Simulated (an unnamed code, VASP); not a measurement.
# AlCo in two plane-wave programs, part 2 of 2

Aim: how closely do two programs agree when they are given the same cell, functional and k mesh? The cell is taken from a series of runs on this material, whose earlier steps may have relaxed, scaled, displaced or heated it; both programs get it as it stands.

VASP 6.6.1 and the unnamed code.

So far: Set-up; the unnamed code: zone-centre phonons, PBEsol.

### Step 3. VASP: zone-centre phonons, PBEsol

Level of this step: PBEsol, no spin polarisation; plane waves and PAW (Al, Co) (VASP).

The same cell, functional, mesh and smearing now go to VASP, with its own data sets.

Lines of VASP's logs that name or quote its potential files are left out.

INCAR reads:

```
SYSTEM = AlCo
PREC = Accurate
ENCUT = 600
EDIFF = 1E-08
NELM = 120
ISMEAR = 1
SIGMA = 0.2
LREAL = .FALSE.
ALGO = Normal
GGA = PS
NBANDS = 12
LASPH = .TRUE.
LORBIT = 11
LWAVE = .FALSE.
LCHARG = .FALSE.
ISIF = 2
IBRION = 8
GGA_COMPAT = .FALSE.
KPAR = 2
```

POSCAR reads:

```
AlCo
1.0
    2.8490285914      0.0296245146      0.0000000000
    0.0296245146      2.8490285914      0.0000000000
    0.0000000000      0.0000000000      2.8017289863
Al Co
1 1
Direct
    0.0000000000      0.0000000000      0.0000000000
    0.5000000000      0.5000000000      0.5000000000
```

KPOINTS reads:

```
Automatic mesh
0
Gamma
16 16 16
0 0 0
```

The projector-augmented-wave data sets are Al and Co (PBE family, release 64).

Run with:

```console
$ mpirun -np 2 vasp_std
```

Numbers of over 12 decimals in the logs are rounded to 6 here.

Output:

```text
[banner, memory and clock lines left out]
running    2 mpi-ranks, on    1 nodes
 distrk:  each k-point on    1 cores,    2 groups
 distr:  one band on    1 cores,    1 groups

 POSCAR found type information on POSCAR AlCo
 POSCAR found :  2 types and       2 ions
|                                                                             |
|               ----> ADVICE to this user running VASP <----                  |
|                                                                             |
|     You enforced a specific xc type in the INCAR file but a different       |
|     [... a line on the potential file left out ...]
|     I HOPE YOU KNOW WHAT YOU ARE DOING!                                     |
|                                                                             |

 LDA part: xc-table for (Slater+PW92), standard interpolation
 POSCAR, INCAR and KPOINTS ok, starting setup
 FFT: planning ... GRIDC
 FFT: planning ... GRID_SOFT
 FFT: planning ... GRID
 WAVECAR not read
 entering main loop
       N       E                     dE             d eps       ncg     rms          rms(c)
DAV:   1     0.391421855976E+02    0.39142E+02   -0.58564E+03 15888   0.118E+03
DAV:   2    -0.132102447202E+02   -0.52352E+02   -0.48218E+02 16224   0.191E+02
DAV:   3    -0.149578656289E+02   -0.17476E+01   -0.17318E+01 19016   0.412E+01
DAV:   4    -0.149849713266E+02   -0.27106E-01   -0.27096E-01 17848   0.460E+00
DAV:   5    -0.149858708178E+02   -0.89949E-03   -0.89947E-03 19296   0.923E-01    0.135E+01
DAV:   6    -0.179703401560E+02   -0.29845E+01   -0.68893E+01 17580   0.113E+02    0.183E+01
DAV:   7    -0.131179309831E+02    0.48524E+01   -0.31991E+01 17708   0.719E+01    0.194E+00
DAV:   8    -0.130867029004E+02    0.31228E-01   -0.21157E-01 17112   0.372E+00    0.118E+00
DAV:   9    -0.130723732782E+02    0.14330E-01   -0.22344E-02 21124   0.188E+00    0.322E-01
DAV:  10    -0.130718325030E+02    0.54078E-03   -0.47608E-04 18208   0.175E-01    0.141E-01
DAV:  11    -0.130718112007E+02    0.21302E-04   -0.22548E-05 19672   0.421E-02    0.118E-02
DAV:  12    -0.130718105159E+02    0.68486E-06   -0.19622E-06 21016   0.147E-02    0.561E-03
DAV:  13    -0.130718104603E+02    0.55596E-07   -0.15902E-07 18732   0.328E-03    0.104E-03
DAV:  14    -0.130718104955E+02   -0.35223E-07   -0.40726E-09 10852   0.634E-04    0.336E-04
DAV:  15    -0.130718105048E+02   -0.93098E-08   -0.84943E-10  9032   0.298E-04
   1 F= -.13071811E+02 E0= -.13072164E+02  d E =0.106116E-02
 Linear response reoptimize wavefunctions to high precision
DAV:   1    -0.130718105067E+02   -0.18792E-08   -0.24857E-10 10280   0.147E-04
DAV:   2    -0.130718105067E+02   -0.84128E-11   -0.48467E-11  8748   0.794E-05
 Linear response DOF=           4
 Linear response progress:
  Degree of freedom:   1/  4
       N       E                     dE             d eps       ncg     rms          rms(c)
RMM:   1    -0.611468836763E-02   -0.61147E-02    0.19647E-03 63197   0.637E-01
RMM:   2    -0.580726111188E-02    0.30743E-03   -0.11478E-04 42147   0.228E-01    0.607E-02
RMM:   3    -0.579353242286E-02    0.13729E-04   -0.11990E-04 45560   0.844E-02    0.296E-02
RMM:   4    -0.587263435325E-02   -0.79102E-04   -0.45744E-05 45579   0.500E-02    0.602E-03
RMM:   5    -0.587917317243E-02   -0.65388E-05   -0.29308E-06 46781   0.125E-02    0.215E-03
RMM:   6    -0.588081371610E-02   -0.16405E-05   -0.15170E-07 47735   0.280E-03    0.752E-04
RMM:   7    -0.588073636437E-02    0.77352E-07   -0.16759E-08 45909   0.114E-03    0.664E-04
RMM:   8    -0.588065824769E-02    0.78117E-07   -0.30942E-09 48088   0.463E-04    0.316E-04
RMM:   9    -0.588097378206E-02   -0.31553E-06   -0.60087E-10 50050   0.141E-04    0.189E-05
RMM:  10    -0.588094997140E-02    0.23811E-07   -0.12447E-10 51129   0.477E-05    0.296E-05
RMM:  11    -0.588097375334E-02   -0.23782E-07   -0.39207E-11 50417   0.172E-05    0.530E-06
RMM:  12    -0.588097340521E-02    0.34813E-09   -0.66891E-11 50047   0.803E-06    0.544E-07
 first order change of Fermi-energy   0.57495E-04
 force on displaced ion       1 direction 1 :  -7.610   0.702   0.000
 Linear response progress:
  Degree of freedom:   2/  4
       N       E                     dE             d eps       ncg     rms          rms(c)
RMM:   1    -0.580241982097E-02   -0.58024E-02    0.85379E-04 35231   0.608E-01
RMM:   2    -0.551785971085E-02    0.28456E-03   -0.13477E-04 23788   0.214E-01    0.576E-02
RMM:   3    -0.551013445405E-02    0.77253E-05   -0.10085E-04 25547   0.776E-02    0.288E-02
RMM:   4    -0.558626692240E-02   -0.76132E-04   -0.40360E-05 25523   0.470E-02    0.576E-03
RMM:   5    -0.559266135908E-02   -0.63944E-05   -0.24367E-06 26167   0.117E-02    0.219E-03
RMM:   6    -0.559438321325E-02   -0.17219E-05   -0.12418E-07 25404   0.317E-03    0.952E-04
RMM:   7    -0.559438674408E-02   -0.35308E-08   -0.22976E-08 24172   0.168E-03    0.575E-04
 first order change of Fermi-energy   0.79090E-03
 force on displaced ion       1 direction 3 :   0.000   0.000  -7.576
 Linear response progress:
  Degree of freedom:   3/  4
       N       E                     dE             d eps       ncg     rms          rms(c)
RMM:   1    -0.167963856000E+00   -0.16796E+00   -0.10531E-01 41985   0.259E+00
RMM:   2    -0.167629810830E+00    0.33405E-03   -0.26188E-03 42237   0.535E-01    0.166E-01
RMM:   3    -0.167565293269E+00    0.64518E-04   -0.17483E-04 44283   0.110E-01    0.993E-02
RMM:   4    -0.167933777567E+00   -0.36848E-03   -0.21399E-04 47174   0.111E-01    0.721E-03
RMM:   5    -0.167900655897E+00    0.33122E-04   -0.51033E-06 48833   0.231E-02    0.497E-03
RMM:   6    -0.167878782262E+00    0.21874E-04   -0.32282E-07 43802   0.682E-03    0.349E-03
RMM:   7    -0.167853853239E+00    0.24929E-04   -0.11918E-07 41469   0.499E-03    0.250E-04
RMM:   8    -0.167850067921E+00    0.37853E-05   -0.20202E-08 50846   0.127E-03    0.992E-05
RMM:   9    -0.167850266916E+00   -0.19899E-06   -0.29323E-09 52409   0.310E-04    0.367E-05
RMM:  10    -0.167850436515E+00   -0.16960E-06   -0.12102E-09 51189   0.915E-05    0.137E-05
RMM:  11    -0.167850424900E+00    0.11615E-07   -0.12034E-09 52695   0.443E-05    0.250E-06
RMM:  12    -0.167850431146E+00   -0.62461E-08   -0.11811E-09 53475   0.269E-05    0.988E-07
 first order change of Fermi-energy  -0.63285E-03
 force on displaced ion       2 direction 1 :  -7.611   0.700   0.000
 Linear response progress:
  Degree of freedom:   4/  4
       N       E                     dE             d eps       ncg     rms          rms(c)
RMM:   1    -0.167344791838E+00   -0.16734E+00   -0.10421E-01 23586   0.259E+00
RMM:   2    -0.167167723902E+00    0.17707E-03   -0.26380E-03 23653   0.530E-01    0.168E-01
RMM:   3    -0.167064374319E+00    0.10335E-03   -0.17350E-04 24840   0.111E-01    0.100E-01
RMM:   4    -0.167403400745E+00   -0.33903E-03   -0.23667E-04 26267   0.117E-01    0.798E-03
RMM:   5    -0.167379014266E+00    0.24386E-04   -0.59005E-06 27027   0.261E-02    0.638E-03
RMM:   6    -0.167365315614E+00    0.13699E-04   -0.38500E-07 24370   0.722E-03    0.476E-03
RMM:   7    -0.167317281594E+00    0.48034E-04   -0.20095E-07 24462   0.529E-03    0.475E-04
RMM:   8    -0.167317116677E+00    0.16492E-06   -0.24842E-08 28003   0.131E-03    0.285E-04
RMM:   9    -0.167319514692E+00   -0.23980E-05   -0.75088E-09 27199   0.675E-04    0.865E-05
RMM:  10    -0.167318684301E+00    0.83039E-06   -0.22241E-09 28535   0.237E-04    0.220E-05
RMM:  11    -0.167318699443E+00   -0.15142E-07   -0.21981E-09 29070   0.712E-05    0.583E-06
RMM:  12    -0.167318761018E+00   -0.61575E-07   -0.19664E-09 29396   0.400E-05    0.177E-06
RMM:  13    -0.167318755468E+00    0.55504E-08   -0.20447E-09 28197   0.280E-05    0.885E-07
 first order change of Fermi-energy   0.26142E-02
 force on displaced ion       2 direction 3 :   0.000   0.000  -7.594
 Linear response finished
```

Parts of OUTCAR (step 3):

```text
ion  position               nearest neighbor table
   1  0.000  0.000  0.000-   2 2.44   2 2.44   2 2.44   2 2.44   2 2.47   2 2.47   2 2.47   2 2.47

  LATTYP: Found a base centered orthorhombic cell.
 ALAT       =     3.9872394832
 B/A-ratio  =     1.0210147349
 C/A-ratio  =     0.7026738670

 Subroutine GETGRP returns: Found  8 space group operations
 (whereof  8 operations were pure point group operations)

The static configuration has the point symmetry D_2h.

 Found    657 irreducible k-points:

   k-points           NKPTS =    657   k-points in BZ     NKDIM =    657   number of bands    NBANDS=     12

   dimension x,y,z NGX =    24 NGY =   24 NGZ =   24
   dimension x,y,z NGXF=    48 NGYF=   48 NGZF=   48

   ENCUT  =  600.0 eV  44.10 Ry    6.64 a.u.   5.69  5.69  5.60*2*pi/ulx,y,z

   NELECT =      12.0000    total number of electrons

 k-points in reciprocal lattice and weights: Automatic mesh
   0.00000000  0.00000000  0.00000000       0.000
   0.06250000  0.00000000  0.00000000       0.001
   0.12500000  0.00000000  0.00000000       0.001
   0.18750000 -0.00000000  0.00000000       0.001
   0.25000000  0.00000000  0.00000000       0.001
   0.31250000  0.00000000  0.00000000       0.001
   0.37500000 -0.00000000  0.00000000       0.001
   0.43750000  0.00000000  0.00000000       0.001
   0.50000000  0.00000000  0.00000000       0.000
[...]
-0.43750000  0.43750000  0.50000000       0.000
   0.50000000  0.50000000  0.50000000       0.000

 average (electrostatic) potential at core
       1 -68.6857       2 -77.4031

  Total       -0.4261197     -0.4261197      0.0095971     -0.4361387      0.0000000      0.0000000
  in kB      -30.0240572    -30.0240572      0.6762059    -30.7299940      0.0000000      0.0000000
  external PRESSURE =     -19.7906362 kB  Pullay stress =       0.0000000 kB

  energy-cutoff  :      600.00
  volume of cell :       22.74
      direct lattice vectors                 reciprocal lattice vectors
     2.849028591  0.029624515  0.000000000     0.351034783 -0.003650099  0.000000000
     0.029624515  2.849028591  0.000000000    -0.003650099  0.351034783  0.000000000
     0.000000000  0.000000000  2.801728986     0.000000000  0.000000000  0.356922459

 POSITION                                       TOTAL-FORCE (eV/Angst)
 -----------------------------------------------------------------------------------
      0.00000      0.00000      0.00000        -0.000000      0.000000      0.000000
      1.43933      1.43933      1.40086         0.000000      0.000000      0.000000
 -----------------------------------------------------------------------------------
    total drift:                                0.000000     -0.000000     -0.000000

 Eigenvectors and eigenvalues of the dynamical matrix
 ----------------------------------------------------

   1 f  =   10.476386 THz    65.825075 2PiTHz  349.454623 cm-1    43.326832 meV
             X         Y         Z           dx          dy          dz
      0.000000  0.000000  0.000000    -0.585645    0.585645    0.000000
      1.439327  1.439327  1.400864     0.396257   -0.396257   -0.000000

   2 f  =   10.005960 THz    62.869302 2PiTHz  333.762904 cm-1    41.381307 meV
             X         Y         Z           dx          dy          dz
      0.000000  0.000000  0.000000     0.000000   -0.000000    0.827906
      1.439327  1.439327  1.400864    -0.000000    0.000000   -0.560867

   3 f  =    9.551551 THz    60.014166 2PiTHz  318.605454 cm-1    39.502024 meV
             X         Y         Z           dx          dy          dz
      0.000000  0.000000  0.000000    -0.585594   -0.585594   -0.000000
      1.439327  1.439327  1.400864     0.396332    0.396332    0.000000

   4 f/i=    0.000079 THz     0.000497 2PiTHz    0.002640 cm-1     0.000327 meV
             X         Y         Z           dx          dy          dz
      0.000000  0.000000  0.000000    -0.396257    0.396257    0.000000
      1.439327  1.439327  1.400864    -0.585645    0.585645    0.000000

   5 f/i=    0.001155 THz     0.007260 2PiTHz    0.038540 cm-1     0.004778 meV
             X         Y         Z           dx          dy          dz
      0.000000  0.000000  0.000000    -0.396333   -0.396332   -0.000000
      1.439327  1.439327  1.400864    -0.585594   -0.585594   -0.000000

   6 f/i=    0.005665 THz     0.035592 2PiTHz    0.188950 cm-1     0.023427 meV
             X         Y         Z           dx          dy          dz
      0.000000  0.000000  0.000000    -0.000000   -0.000000    0.560867
      1.439327  1.439327  1.400864    -0.000000   -0.000000    0.827906

 ELASTIC MODULI CONTR FROM IONIC RELAXATION (kBar)
 Direction    XX          YY          ZZ          XY          YZ          ZX
 --------------------------------------------------------------------------------
 XX           0.0000      0.0000      0.0000      0.0000      0.0000      0.0000
 YY           0.0000      0.0000      0.0000      0.0000      0.0000      0.0000
 ZZ           0.0000      0.0000      0.0000      0.0000      0.0000      0.0000
 XY           0.0000      0.0000      0.0000      0.0000      0.0000      0.0000
 YZ           0.0000      0.0000      0.0000      0.0000      0.0000      0.0000
 ZX           0.0000      0.0000      0.0000      0.0000      0.0000      0.0000
 --------------------------------------------------------------------------------
```

This run has no spin polarisation, so a moment on Co, if there is one, isn't seen.

### Step 4. Differences

Known differences besides the potentials themselves: the data sets hold 20 valence electrons in the unnamed code (on its PAW soft_1 files) and 12 in VASP; the cutoff is 420 eV in the unnamed code and 600 eV in VASP; the unnamed code makes its cores anew for this functional, VASP keeps those of its PBE data sets. Total energies have different zeros and are not compared.

Both answers:

```
             quantity  unnamed  VASP  difference
optical mode 1 (cm⁻¹)   317.4  318.6     -0.38 %
optical mode 2 (cm⁻¹)   333.0  333.8     -0.23 %
optical mode 3 (cm⁻¹)   348.1  349.5     -0.40 %
```

Modes are paired by rising frequency, not by their patterns, so a pair may set unlike modes beside each other; they are those without the splitting of longitudinal modes.

### Step 5. What came out

| Property | Result |
| --- | --- |
| r.m.s. difference of the optical zone-centre modes, each program's sorted by frequency (zone-centre phonons, PBEsol) | 1.2 cm⁻¹ |

In words: The r.m.s. difference of the optical zone-centre modes, each program's sorted by frequency is 1.2 cm⁻¹ (zone-centre phonons, PBEsol). The data sets hold unlike numbers of valence electrons (20 in the unnamed code and 12 in VASP), so part of the differences may come from the potentials. Such differences can come from data sets, numerical settings and the points named under the comparisons, not from the functional's error against experiment.

[Lines on the potential files, build, host, timing and source positions are cut from VASP's logs without a mark.]

[Logs are printed without paths, hosts, clocks, repeated set-up lines and the standing remarks that a program may print on its own settings, such as how far it seeks lower states.]

[Hosts, paths, dates, database ids (printed as entryN), source tags and the programs' standing remarks are cut or masked in the printed files.]

[VASP runs that did not converge can be left out without a line of their own.]
